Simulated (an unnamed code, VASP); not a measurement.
# Al2HgS4: VASP beside the unnamed code, part 2 of 2

Aim: how closely do two programs agree when they are given the same cell, functional and k mesh? The cell is taken from a series of runs on this material, whose earlier steps may have relaxed, scaled, displaced or heated it; both programs get it as it stands.

VASP 6.6.1 and the unnamed code.

So far: The structure; the unnamed code: single point, HSE06.

### 3. VASP: single point, HSE06

Level of this step: HSE06; plane waves and PAW (Al, Hg, S) (VASP).

The same cell, functional and mesh now go to VASP, with its own data sets.

Lines of VASP's logs that name or quote its potential files are left out.

The run reads the wave functions of an earlier VASP run, which isn't shown here.

INCAR reads:

```
SYSTEM = Al2HgS4
PREC = Accurate
ENCUT = 400
EDIFF = 1E-06
NELM = 100
ISMEAR = 0
SIGMA = 0.01
LREAL = .FALSE.
ALGO = Normal
LHFCALC = .TRUE.
AEXX = 0.25
GGA = PE
HFSCREEN = 0.208
LASPH = .TRUE.
NBANDS = 28
PRECFOCK = Fast
LORBIT = 11
LWAVE = .FALSE.
LCHARG = .FALSE.
KPAR = 8
ISIF = 2
```

POSCAR reads:

```
Al2HgS4
1.0
   -2.7440000000      2.7440000000      5.1300000000
    2.7440000000     -2.7440000000      5.1300000000
    2.7440000000      2.7440000000     -5.1300000000
Al Hg S
2 1 4
Direct
    0.5000000000      0.5000000000      0.0000000000
    0.7500000000      0.2500000000      0.5000000000
    0.0000000000      0.0000000000      0.0000000000
    0.3970000000      0.4170000000      0.5400000000
    0.5830000000      0.1230000000      0.9800000000
    0.8770000000      0.8570000000      0.4600000000
    0.1430000000      0.6030000000      0.0200000000
```

KPOINTS reads:

```
Automatic mesh
0
Gamma
4 4 4
0 0 0
```

The projector-augmented-wave data sets are Al, Hg and S (PBE family, release 64).

The run is started by

```
> mpirun -np 8 vasp_std
```

Numbers of over 12 decimals in the logs are rounded to 6 here.

Output:

```text
[banner, memory and clock lines left out]
running    8 mpi-ranks, on    1 nodes
 distrk:  each k-point on    1 cores,    8 groups
 distr:  one band on    1 cores,    1 groups

 POSCAR found type information on POSCAR AlHgS
 POSCAR found :  3 types and       7 ions
|                                                                             |
|           W    W    AA    RRRRR   N    N  II  N    N   GGGG   !!!           |
|           W    W   A  A   R    R  NN   N  II  NN   N  G    G  !!!           |
|           W    W  A    A  R    R  N N  N  II  N N  N  G       !!!           |
|           W WW W  AAAAAA  RRRRR   N  N N  II  N  N N  G  GGG   !            |
|           WW  WW  A    A  R   R   N   NN  II  N   NN  G    G                |
|           W    W  A    A  R    R  N    N  II  N    N   GGGG   !!!           |
|                                                                             |
|     For optimal performance we recommend to set                             |
|       NCORE = 2 up to number-of-cores-per-socket                            |
|     NCORE specifies how many cores store one orbital (NPAR=cpu/NCORE).      |
|     This setting can greatly improve the performance of VASP for DFT.       |
|     The default, NCORE=1 might be grossly inefficient on modern             |
|     multi-core architectures or massively parallel machines. Do your        |
|     Unfortunately you need to use the default for GW and RPA                |
|     calculations (for HF NCORE is supported but not extensively tested      |
|     yet).                                                                   |
|                                                                             |

 LDA part: xc-table for (Slater+PW92), standard interpolation
 found WAVECAR, reading the header
 POSCAR, INCAR and KPOINTS ok, starting setup
 FFT: planning ... GRIDC
 FFT: planning ... GRID_SOFT
 FFT: planning ... GRID
 reading WAVECAR
 the WAVECAR file was read successfully
 initial charge from wavefunction
 entering main loop
       N       E                     dE             d eps       ncg     rms          rms(c)
DAV:   1    -0.357429311891E+02   -0.35743E+02   -0.14699E+00  1012   0.784E+00    0.111E+01
DAV:   2    -0.357552113522E+02   -0.12280E-01   -0.10973E-01   868   0.275E+00    0.752E+00
DAV:   3    -0.357527761986E+02    0.24352E-02   -0.10072E-02   976   0.809E-01    0.498E+00
DAV:   4    -0.357521695265E+02    0.60667E-03   -0.13068E-03   944   0.216E-01    0.305E+00
DAV:   5    -0.357519383942E+02    0.23113E-03   -0.14787E-04   956   0.699E-02    0.183E+00
DAV:   6    -0.357518588768E+02    0.79517E-04   -0.40615E-05   900   0.366E-02    0.108E+00
DAV:   7    -0.357518323719E+02    0.26505E-04   -0.12183E-05  1000   0.197E-02    0.624E-01
DAV:   8    -0.357518237484E+02    0.86235E-05   -0.37809E-06   892   0.110E-02    0.358E-01
DAV:   9    -0.357518213168E+02    0.24316E-05   -0.11370E-06   596   0.639E-03    0.211E-01
DAV:  10    -0.357518205190E+02    0.79783E-06   -0.65083E-07   476   0.482E-03
   1 F= -.35751821E+02 E0= -.35751821E+02  d E =-.853282E-41
```

OUTCAR, selected parts (step 3):

```text
ion  position               nearest neighbor table
   1  0.500  0.500  0.000-   4 2.27   5 2.27   6 2.27   7 2.27
   2  0.750  0.250  0.500-   7 2.33   4 2.33   6 2.33   5 2.33
   3  0.000  0.000  0.000-   4 2.52   5 2.52   7 2.52   6 2.52
   4  0.397  0.417  0.540-   1 2.27   2 2.33   3 2.52
   5  0.583  0.123  0.980-   1 2.27   2 2.33   3 2.52
   6  0.877  0.857  0.460-   1 2.27   2 2.33   3 2.52
   7  0.143  0.603  0.020-   1 2.27   2 2.33   3 2.52

  LATTYP: Found a body centered tetragonal cell.
 ALAT       =     5.4880000000
 C/A-ratio  =     1.8695335277

 Subroutine GETGRP returns: Found  4 space group operations
 (whereof  4 operations were pure point group operations)

The static configuration has the point symmetry S_4 .

 Found     14 irreducible k-points:

   k-points           NKPTS =     14   k-points in BZ     NKDIM =     64   number of bands    NBANDS=     28

   dimension x,y,z NGX =    42 NGY =   42 NGZ =   42
   dimension x,y,z NGXF=    84 NGYF=   84 NGZF=   84

   ENCUT  =  400.0 eV  29.40 Ry    5.42 a.u.  10.49 10.49 10.49*2*pi/ulx,y,z

   NELECT =      42.0000    total number of electrons

 k-points in reciprocal lattice and weights: Automatic mesh
   0.00000000  0.00000000  0.00000000       0.016
   0.25000000 -0.00000000  0.00000000       0.125
   0.50000000 -0.00000000  0.00000000       0.062
   0.25000000  0.25000000  0.00000000       0.125
   0.50000000  0.25000000  0.00000000       0.125
   0.50000000 -0.25000000 -0.25000000       0.125
  -0.25000000  0.25000000  0.00000000       0.062
   0.50000000  0.50000000  0.00000000       0.031
   0.25000000  0.25000000  0.25000000       0.031
[...]
-0.25000000 -0.25000000  0.25000000       0.031
   0.50000000  0.50000000  0.50000000       0.016

  exchange ACFDT corr.  =         0.00000000  see jH, gK, PRB 81, 115126

 average (electrostatic) potential at core
       1 -72.8951       2 -73.2307       3 -34.1183       4 -83.9542       5 -83.9542
       6 -83.9542       7 -83.9542

 E-fermi :   2.1311

 k-point     1 :       0.0000    0.0000    0.0000
  band No.  band energies     occupation
    ...
     17       0.4584      2.00000
     18       0.4584      2.00000
     19       1.9741      2.00000
     20       2.0384      2.00000
     21       2.0384      2.00000
     22       5.3093      0.00000
     23       6.4243      0.00000
     24       7.0009      0.00000
     25       8.9182      0.00000
     26       8.9182      0.00000
    ...

 k-point     2 :       0.2500   -0.0000    0.0000
  band No.  band energies     occupation
    ...
     17       0.5191      2.00000
     18       0.7711      2.00000
     19       1.0959      2.00000
     20       1.6957      2.00000
     21       1.9536      2.00000
     22       6.3807      0.00000
     23       7.2099      0.00000
     24       7.5964      0.00000
     25       8.1210      0.00000
     26       8.5367      0.00000
    ...

 k-point     3 :       0.5000   -0.0000    0.0000
  band No.  band energies     occupation
    ...
     17       0.3973      2.00000
     18       0.7931      2.00000
     19       1.0688      2.00000
     20       1.3942      2.00000
     21       1.8366      2.00000
     22       7.2938      0.00000
     23       7.8450      0.00000
     24       8.0850      0.00000
     25       8.4285      0.00000
     26       8.6420      0.00000
    ...

  Total       -1.3951103     -1.3951103     -0.2967933      0.0000005      0.0000000     -0.0000000
  in kB      -14.4668361    -14.4668361     -3.0776496      0.0000048      0.0000000     -0.0000000
  external PRESSURE =     -10.6704406 kB  Pullay stress =       0.0000000 kB

  energy-cutoff  :      400.00
  volume of cell :      154.51
      direct lattice vectors                 reciprocal lattice vectors
    -2.744000000  2.744000000  5.130000000     0.000000000  0.182215743  0.097465887
     2.744000000 -2.744000000  5.130000000     0.182215743  0.000000000  0.097465887
     2.744000000  2.744000000 -5.130000000     0.182215743  0.182215743  0.000000000

 POSITION                                       TOTAL-FORCE (eV/Angst)
 -----------------------------------------------------------------------------------
      0.00000      0.00000      5.13000         0.000000     -0.000000     -0.000000
     -0.00000      2.74400      2.56500         0.000000     -0.000000     -0.000000
      0.00000      0.00000      0.00000         0.000000     -0.000000     -0.000000
      1.53664      1.42688      1.40562        -0.390302      0.754660      0.239191
      1.42688      3.95136     -1.40562         0.754660      0.390302     -0.239191
      1.20736      1.31712      6.53562         0.390302     -0.754660      0.239191
      1.31712     -1.20736      3.72438        -0.754660     -0.390302     -0.239191
 -----------------------------------------------------------------------------------
    total drift:                               -0.000006     -0.000002     -0.000015

  FREE ENERGIE OF THE ION-ELECTRON SYSTEM (eV)
  ---------------------------------------------------
  free  energy   TOTEN  =       -35.7518205190 eV

  energy  without entropy=      -35.7518205190  energy(sigma->0) =      -35.75182052

 total charge
# of ion       s       p       d       tot
------------------------------------------
    1        0.426   0.381   0.000   0.807
    2        0.418   0.348   0.000   0.767
    3        0.630   0.447   9.436  10.513
    4        1.328   2.429   0.000   3.757
    5        1.328   2.429   0.000   3.757
    6        1.328   2.429   0.000   3.757
    7        1.328   2.429   0.000   3.757
--------------------------------------------------
tot          6.787  10.891   9.436  27.114

[... 3 further parts left out ...]
```

The run ends at a pressure of -1.07 GPa, with forces up to 0.88 eV/Å.

### 4. Side by side

Known differences besides the potentials themselves: exact exchange at q = 0 is treated differently, which shows on coarse meshes; VASP keeps PBE cores, the unnamed code makes them for the functional; fixed occupations in the unnamed code, narrow Gaussian smearing in VASP; the data sets hold 50 valence electrons in the unnamed code (on its PAW soft_1 files) and 42 in VASP; the cutoff is 420 eV in the unnamed code and 400 eV in VASP; VASP takes a coarser grid for exact exchange (PRECFOCK = Fast). Total energies have different zeros and are not compared.

The two programs side by side:

```csv
quantity,unnamed code,VASP,difference
gap on the k mesh (eV),3.259,3.271,-0.012
```

A gap on the mesh is an upper bound, since the band edges may lie between its points; neither run holds spin-orbit coupling, which can move the band edges of a compound of Hg.

### 5. What came out

```yaml
difference_in_gap_on_the_k_mesh_single_point_hse06: -0.012 eV
```

What this shows: The difference in gap on the k mesh is -0.012 eV (single point, HSE06), within the 0.08 eV picked in this series as the mark of a large difference. The data sets hold unlike numbers of valence electrons (50 in the unnamed code and 42 in VASP), so part of the differences may come from the potentials. Such differences can come from data sets, numerical settings and the points named under the comparisons, not from the functional's error against experiment.

[Lines on the potential files, build, host, timing and source positions are cut from VASP's logs without a mark.]

[Logs are printed without paths, hosts, clocks, repeated set-up lines and the standing remarks that a program may print on its own settings, such as how far it seeks lower states.]

[Hosts, paths, dates, database ids (printed as entryN), source tags and the programs' standing remarks are cut or masked in the printed files.]

[VASP runs that did not converge can be left out without a line of their own.]
